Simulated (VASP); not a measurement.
# Ta4Cr (I4/m) in VASP: single point with PBE

Aim: the single point of Ta4Cr with PBE.

All numbers are computed with VASP 6.6.1; they aren't measurements. Logs are shortened: lines on timing, memory, paths and dates and some standing lists are left out, and cuts for length are marked.

### 1 The cell of the first run

The structure is tetragonal, space group I4/m (No. 87). Conventional cell: a = 7.155 Å, b = 7.155 Å, c = 4.222 Å, α = 90.00°, β = 90.00°, γ = 90.00°. Cr (site symmetry 4/m) has 12 Ta at 3.08 Å and 2 Cr at 4.22 Å within 4.3 Å. Within 3.7 Å of Ta (site symmetry m) lie 9 Ta at 2.81 to 3.55 Å and 3 Cr at 3.08 Å.

### 2 Single point, PBE, collinear spin, ferromagnetic start (Au replaced by Ta, lengths x 1.119, strained)

INCAR

```
ALGO = Normal ; EDIFF = 1E-7
ENCUT = 520 ; GGA = PE
ISIF = 2 ; ISMEAR = 0
ISPIN = 2 ; LASPH = True
LCHARG = True ; LELF = True
LMAXMIX = 4 ; LORBIT = 11
LREAL = False ; LVHAR = True
LWAVE = False ; MAGMOM = 3 0 0 0 0
NBANDS = 40 ; NELM = 150
PREC = Accurate ; SIGMA = 0.1
```

KPOINTS

```
k-points
0
Gamma
  6 6 6
```

POSCAR

```
Ta4Cr
1.0
   -3.5773451231      3.5773451231      2.1112457453
    3.5773451231     -3.5773451231      2.1112457453
    3.5773451231      3.5773451231     -2.1112457453
Cr Ta
1 4
Direct
    0.0000000000      0.0000000000      0.0000000000
    0.6261232212      0.2135433792      0.8396666003
    0.3738767788      0.7864566208      0.1603333997
    0.2135433792      0.3738767788      0.5874201580
    0.7864566208      0.6261232212      0.4125798420
```

Potentials or basis: VASP PAW PBE potentials, release 64 (Cr_pv, Ta_pv).

Launch:

```bash
$ cat potpaw_PBE.64/Cr_pv/POTCAR potpaw_PBE.64/Ta_pv/POTCAR > POTCAR
$ mpirun -np 1 vasp_std > vasp.out
```

OUTCAR:

```text
EDIFF = 1E-7
   ENCUT = 520
   GGA = PE
   ISIF = 2
   ISMEAR = 0
   ISPIN = 2
   LASPH = True
   LORBIT = 11
   LREAL = False
   NELM = 150
   PREC = Accurate

 ion  position               nearest neighbor table
   1  0.000  0.000  0.000-   3 3.08   2 3.08   5 3.08   4 3.08   5 3.08   4 3.08   3 3.08   2 3.08
                             5 3.08   4 3.08   2 3.08   3 3.08
   2  0.626  0.214  0.840-   3 2.81   3 2.81   1 3.08   1 3.08   1 3.08   4 3.17   5 3.17   5 3.28
                             4 3.28   5 3.28   4 3.28   3 3.55
   3  0.374  0.786  0.160-   2 2.81   2 2.81   1 3.08   1 3.08   1 3.08   5 3.17   4 3.17   4 3.28
                             5 3.28   4 3.28   5 3.28   2 3.55
   4  0.214  0.374  0.587-   5 2.81   5 2.81   1 3.08   1 3.08   1 3.08   2 3.17   3 3.17   3 3.28
                             2 3.28   3 3.28   2 3.28   5 3.55
   5  0.786  0.626  0.413-   4 2.81   4 2.81   1 3.08   1 3.08   1 3.08   3 3.17   2 3.17   2 3.28
                             3 3.28   2 3.28   3 3.28   4 3.55

  LATTYP: Found a body centered tetragonal cell.
 ALAT       =     7.1546902462
 C/A-ratio  =     0.5901711109

  Lattice vectors:

 A1 = (  -3.5773451231,   3.5773451231,   2.1112457453)
 A2 = (   3.5773451231,  -3.5773451231,   2.1112457453)
 A3 = (   3.5773451231,   3.5773451231,  -2.1112457453)

Analysis of symmetry for initial positions (statically):
=====================================================================
 Subroutine PRICEL returns:
 Original cell was already a primitive cell.

 Routine SETGRP: Setting up the symmetry group for a
 body centered tetragonal supercell.

 Subroutine GETGRP returns: Found  8 space group operations
 (whereof  8 operations were pure point group operations)
 out of a pool of 16 trial point group operations.

The static configuration has the point symmetry C_4h.

Analysis of symmetry for dynamics (positions and initial velocities):
=====================================================================
 Subroutine PRICEL returns:
 Original cell was already a primitive cell.

 Routine SETGRP: Setting up the symmetry group for a
 body centered tetragonal supercell.

 Subroutine GETGRP returns: Found  8 space group operations
 (whereof  8 operations were pure point group operations)
 out of a pool of 16 trial point group operations.

The dynamic configuration has the point symmetry C_4h.

Analysis of structural, dynamic, and magnetic symmetry:
=====================================================================
 Subroutine PRICEL returns:
 Original cell was already a primitive cell.

 Routine SETGRP: Setting up the symmetry group for a
 body centered tetragonal supercell.

 Subroutine GETGRP returns: Found  8 space group operations
 (whereof  8 operations were pure point group operations)
 out of a pool of 16 trial point group operations.

The overall configuration has the point symmetry C_4h.

 Subroutine INISYM returns: Found  8 space group operations
 (whereof  8 operations are pure point group operations),
 and found     1 'primitive' translations

----------------------------------------------------------------------------------------

                                     Primitive cell

  volume of cell :     108.0738

  direct lattice vectors                    reciprocal lattice vectors
    -3.577345123  3.577345123  2.111245745     0.000000000  0.139768455  0.236827002
     3.577345123 -3.577345123  2.111245745     0.139768455  0.000000000  0.236827002
     3.577345123  3.577345123 -2.111245745     0.139768455  0.139768455  0.000000000

  length of vectors
     5.481984573  5.481984573  5.481984573     0.274994999  0.274994999  0.197662444

  position of ions in fractional coordinates (direct lattice)
     0.000000000  0.000000000  0.000000000
     0.626123221  0.213543379  0.839666600
     0.373876779  0.786456621  0.160333400
     0.213543379  0.373876779  0.587420158
     0.786456621  0.626123221  0.412579842

  ion indices of the primitive-cell ions
   primitive index   ion index
                 1           1
                 2           2
                 3           3
                 4           4
                 5           5
[... 31 lines left out ...]
  0.333333 -0.000000  0.000000      8.000000
  0.500000  0.000000  0.000000      4.000000
  0.166667  0.166667  0.000000      8.000000
  0.333333  0.166667 -0.000000      8.000000
[... 16 lines left out ...]
 -0.333333  0.333333 -0.166667      4.000000
 -0.166667  0.333333  0.166667      8.000000
 [... further k-points ...]
   k-points           NKPTS =     36   k-points in BZ     NKDIM =     36   number of bands    NBANDS=     40
   number of dos      NEDOS =    301   number of ions     NIONS =      5
   total plane-waves  NPLWV =  74088
   dimension x,y,z NGX =    42 NGY =   42 NGZ =   42
   dimension x,y,z NGXF=    84 NGYF=   84 NGZF=   84
   ions per type =               1   4
   NGX,Y,Z   is equivalent  to a cutoff of  12.74, 12.74, 12.74 a.u.
   NGXF,Y,Z  is equivalent  to a cutoff of  25.47, 25.47, 25.47 a.u.
 SYSTEM =  unknown system
   PREC   = accura    normal or accurate (medium, high low for compatibility)
   ISTART =      0    job   : 0-new  1-cont  2-samecut
   ICHARG =      2    charge: 1-file 2-atom 10-const
   ISPIN  =      2    spin polarized calculation?
   LNONCOLLINEAR =      F non collinear calculations
   LSORBIT =      F    spin-orbit coupling
   LASPH  =      T    aspherical Exc in radial PAW
   ENCUT  =  520.0 eV  38.22 Ry    6.18 a.u.  10.19 10.19 10.19*2*pi/ulx,y,z
   NELM   =    150;   NELMIN=  2; NELMDL= -5     # of ELM steps
   EDIFF  = 0.1E-06   stopping-criterion for ELM
   LREAL  =      F    real-space projection
   EDIFFG = 0.1E-05   stopping-criterion for IOM
   NSW    =      0    number of steps for IOM
   IBRION =     -1    ionic relax: 0-MD 1-quasi-New 2-CG
   NFREE  =      0    steps in history (QN), initial steepest desc. (CG)
   ISIF   =      2    stress and relaxation
   ISYM   =      2    0-nonsym 1-usesym 2-fastsym
   POTIM  = 0.5000    time-step for ionic-motion
   TEBEG  =    0.0;   TEEND  =   0.0 temperature during run
   PSTRESS=    0.0 pullay stress
   NELECT =      56.0000    total number of electrons
   NUPDOWN=      -1.0000    fix difference up-down
   EMIN   =  10.00;   EMAX   =-10.00  energy-range for DOS
   EFERMI =   0.00;   METHOD = LEGACY
   ISMEAR =     0;   SIGMA  =   0.10  broadening in eV -4-tet -1-fermi 0-gaus
   EFERMI_NEDOS =   21; number of points for ismear=-14 and -15
   IALGO  =     38    algorithm
   IMIX   =      4    mixing-type and parameters
     AMIX     =   0.40;   BMIX     =  1.00
     AMIX_MAG =   1.60;   BMIX_MAG =  1.00
  volume/ion in A,a.u.               =      21.61       145.86
  Fermi-wavevector in a.u.,A,eV,Ry     =   1.314914  2.484827 23.524458  1.728999
  Thomas-Fermi vector in A             =   2.445133
   LORBIT       =     11    0 simple, 1 ext, 2 COOP (PROOUT), +10 PAW based schemes
   GGA     = PE    functional components
   LHFCALC =     F    Hartree Fock is set to
   AEXX    =    0.0000 exact exchange contribution
   IVDW    =     0    specifies the selected vdW correction
   LEPSILON=     F    determine dielectric tensor
   LRPA    =     F    only Hartree local field effects (RPA)
 spin polarized calculation
 Gauss-broadening in eV      SIGMA  =   0.10
  energy-cutoff  :      520.00
  volume of cell :      108.07
 maximum number of plane-waves:      2940
 NGX is ok and might be reduce to    42
   NGX = 21   NGY = 21   NGZ = 21

 number of electron      55.9999999 magnetization       3.1823209

 Free energy of the ion-electron system (eV)
  ---------------------------------------------------
  ext. energy  EPLUGINS =         0.00000000
  ---------------------------------------------------
  free energy    TOTEN  =       -53.16181497 eV

  energy without entropy =      -53.13260000  energy(sigma->0) =      -53.14720749

 E-fermi :   4.3711     XC(G=0): -11.4259

 val. band max:        4.3697123516   @ k =  -0.3333   0.3333  -0.1667
 cond. band min:       4.3769526760   @ k =  -0.1667  -0.3333   0.0000
 fundamental gap:      0.0072403244
 Fermi energy:         4.3711445791

 spin component 1

 k-point     1 :       0.0000    0.0000    0.0000
  band No.  band energies     occupation
      1     -39.5637      1.00000
      2     -39.5398      1.00000
      3     -39.5398      1.00000
      4     -30.1852      1.00000
      5     -30.1852      1.00000
      6     -30.1719      1.00000
[... 1021 lines left out ...]
     39       7.6306      0.00000
     40       8.1754      0.00000

 [... further k-points ...]

 spin component 2

 k-point     1 :       0.0000    0.0000    0.0000
  band No.  band energies     occupation
      1     -36.5127      1.00000
      2     -36.5127      1.00000
      3     -36.4601      1.00000
      4     -30.2059      1.00000
      5     -30.2059      1.00000
      6     -30.1844      1.00000
[... 1021 lines left out ...]
     39       8.2132      0.00000
     40       8.2784      0.00000

 [... further k-points ...]

------------------------ aborting loop because EDIFF is reached ----------------------------------------

  FORCE on cell =-STRESS in cart. coord.  units (eV):
  Direction    XX          YY          ZZ          XY          YZ          ZX
  --------------------------------------------------------------------------------------
  -------------------------------------------------------------------------------------
  Total      -14.0490248    -14.0490248    -13.5125773      0.0000001      0.0000000     -0.0000000
  in kB     -208.2745969   -208.2745969   -200.3218465      0.0000016      0.0000000     -0.0000000
  external PRESSURE =    -205.6236801 kB  Pullay stress =       0.0000000 kB

 VOLUME and BASIS-vectors are now :
 -----------------------------------------------------------------------------
  energy-cutoff  :      520.00
  volume of cell :      108.07
      direct lattice vectors                 reciprocal lattice vectors
    -3.577345123  3.577345123  2.111245745     0.000000000  0.139768455  0.236827002
     3.577345123 -3.577345123  2.111245745     0.139768455  0.000000000  0.236827002
     3.577345123  3.577345123 -2.111245745     0.139768455  0.139768455  0.000000000

 POSITION                                       TOTAL-FORCE (eV/Angst)
 -----------------------------------------------------------------------------------
      0.00000      0.00000      0.00000         0.000000      0.000000     -0.000000
      1.52784      4.47972      0.00000        -0.521423     -1.167893      0.000000
      2.04951     -0.90237      2.11125         0.521423      1.167893     -0.000000
      2.67497      1.52784      0.00000         1.167893     -0.521423      0.000000
      0.90237      2.04951      2.11125        -1.167893      0.521423     -0.000000
 -----------------------------------------------------------------------------------
    total drift:                                0.000000      0.000000      0.000000

  FREE ENERGIE OF THE ION-ELECTRON SYSTEM (eV)
  ---------------------------------------------------
  free  energy   TOTEN  =       -53.1618149716 eV

  energy  without entropy=      -53.1326000050  energy(sigma->0) =      -53.14720749

 total charge

# of ion       s       p       d       tot
------------------------------------------
    1        0.311   6.230   3.948  10.489
    2        0.351   6.112   2.174   8.637
    3        0.351   6.112   2.174   8.637
    4        0.351   6.112   2.174   8.637
    5        0.351   6.112   2.174   8.637
--------------------------------------------------
tot          1.714  30.680  12.643  45.037

 magnetization (x)

# of ion       s       p       d       tot
------------------------------------------
    1        0.041   0.043   2.967   3.051
    2       -0.006   0.001  -0.036  -0.041
    3       -0.006   0.001  -0.036  -0.041
    4       -0.006   0.001  -0.036  -0.041
    5       -0.006   0.001  -0.036  -0.041
--------------------------------------------------
tot          0.015   0.048   2.825   2.888
```

It took 7.8 min on 1 thread of Intel Xeon Platinum 8488C (Sapphire Rapids), shared host; peak memory 0.46 GiB.

Results:

| Property | Result |
| --- | --- |
| Free energy | -53.1618 eV |
| Pressure | -20.6 GPa |
| Largest force | 1.279 eV/Å |
| Net moment | 3.18 μB per cell |
| Site moments | Cr +3.05; Ta -0.04 μB |
| Valence electrons inside the program's atomic spheres | Cr 10.49; Ta 8.64 |

Forces in eV/Å, atoms in the order of the input:
```
Cr   0.000  0.000  0.000
Ta  -0.521 -1.168  0.000
Ta   0.521  1.168  0.000
Ta   1.168 -0.521  0.000
Ta  -1.168  0.521  0.000
```

Levels at points of the mesh, in eV from the Fermi level:
Spin up:
```tsv
k point	band 27	band 28	band 29	band 30	band 31	band 32	band 33	band 34
(0.00, 0.00, 0.00)	-1.17	-0.83	-0.30	-0.30	0.12	0.57	1.01	2.21
(0.50, 0.00, 0.00)	-0.74	-0.51	-0.16	-0.12	0.34	0.35	0.96	1.82
(0.50, 0.50, 0.00)	-0.43	-0.33	-0.18	0.17	0.87	1.10	1.15	2.09
(0.50, 0.50, 0.50)	-1.00	0.22	0.36	0.36	1.08	1.08	1.48	1.84
```
Spin down:
| k point | band 22 | band 23 | band 24 | band 25 | band 26 | band 27 | band 28 | band 29 | band 30 | band 31 |
| --- | --- | --- | --- | --- | --- | --- | --- | --- | --- | --- |
| (0.00, 0.00, 0.00) | -1.24 | -1.24 | -0.93 | -0.93 | -0.79 | -0.34 | -0.15 | 0.96 | 0.96 | 1.10 |
| (0.50, 0.00, 0.00) | -1.17 | -1.08 | -0.66 | -0.56 | -0.17 | -0.02 | 0.45 | 0.45 | 0.75 | 1.11 |
| (0.50, 0.50, 0.00) | -1.55 | -1.41 | -1.15 | -0.25 | 0.07 | 0.26 | 0.69 | 1.34 | 1.38 | 1.46 |
| (0.50, 0.50, 0.50) | -1.44 | -1.06 | -1.06 | -0.96 | -0.26 | -0.02 | 0.33 | 0.33 | 2.15 | 2.35 |

Caveat: the cell differs from its parent crystal (Au replaced by Ta, lengths x 1.119, strained); the cell stands under tension; spin-orbit coupling is left out, which moves the levels of the heavy elements; forces of over 1 eV/Å act on the atoms, so gaps and moduli don't describe the material at rest.
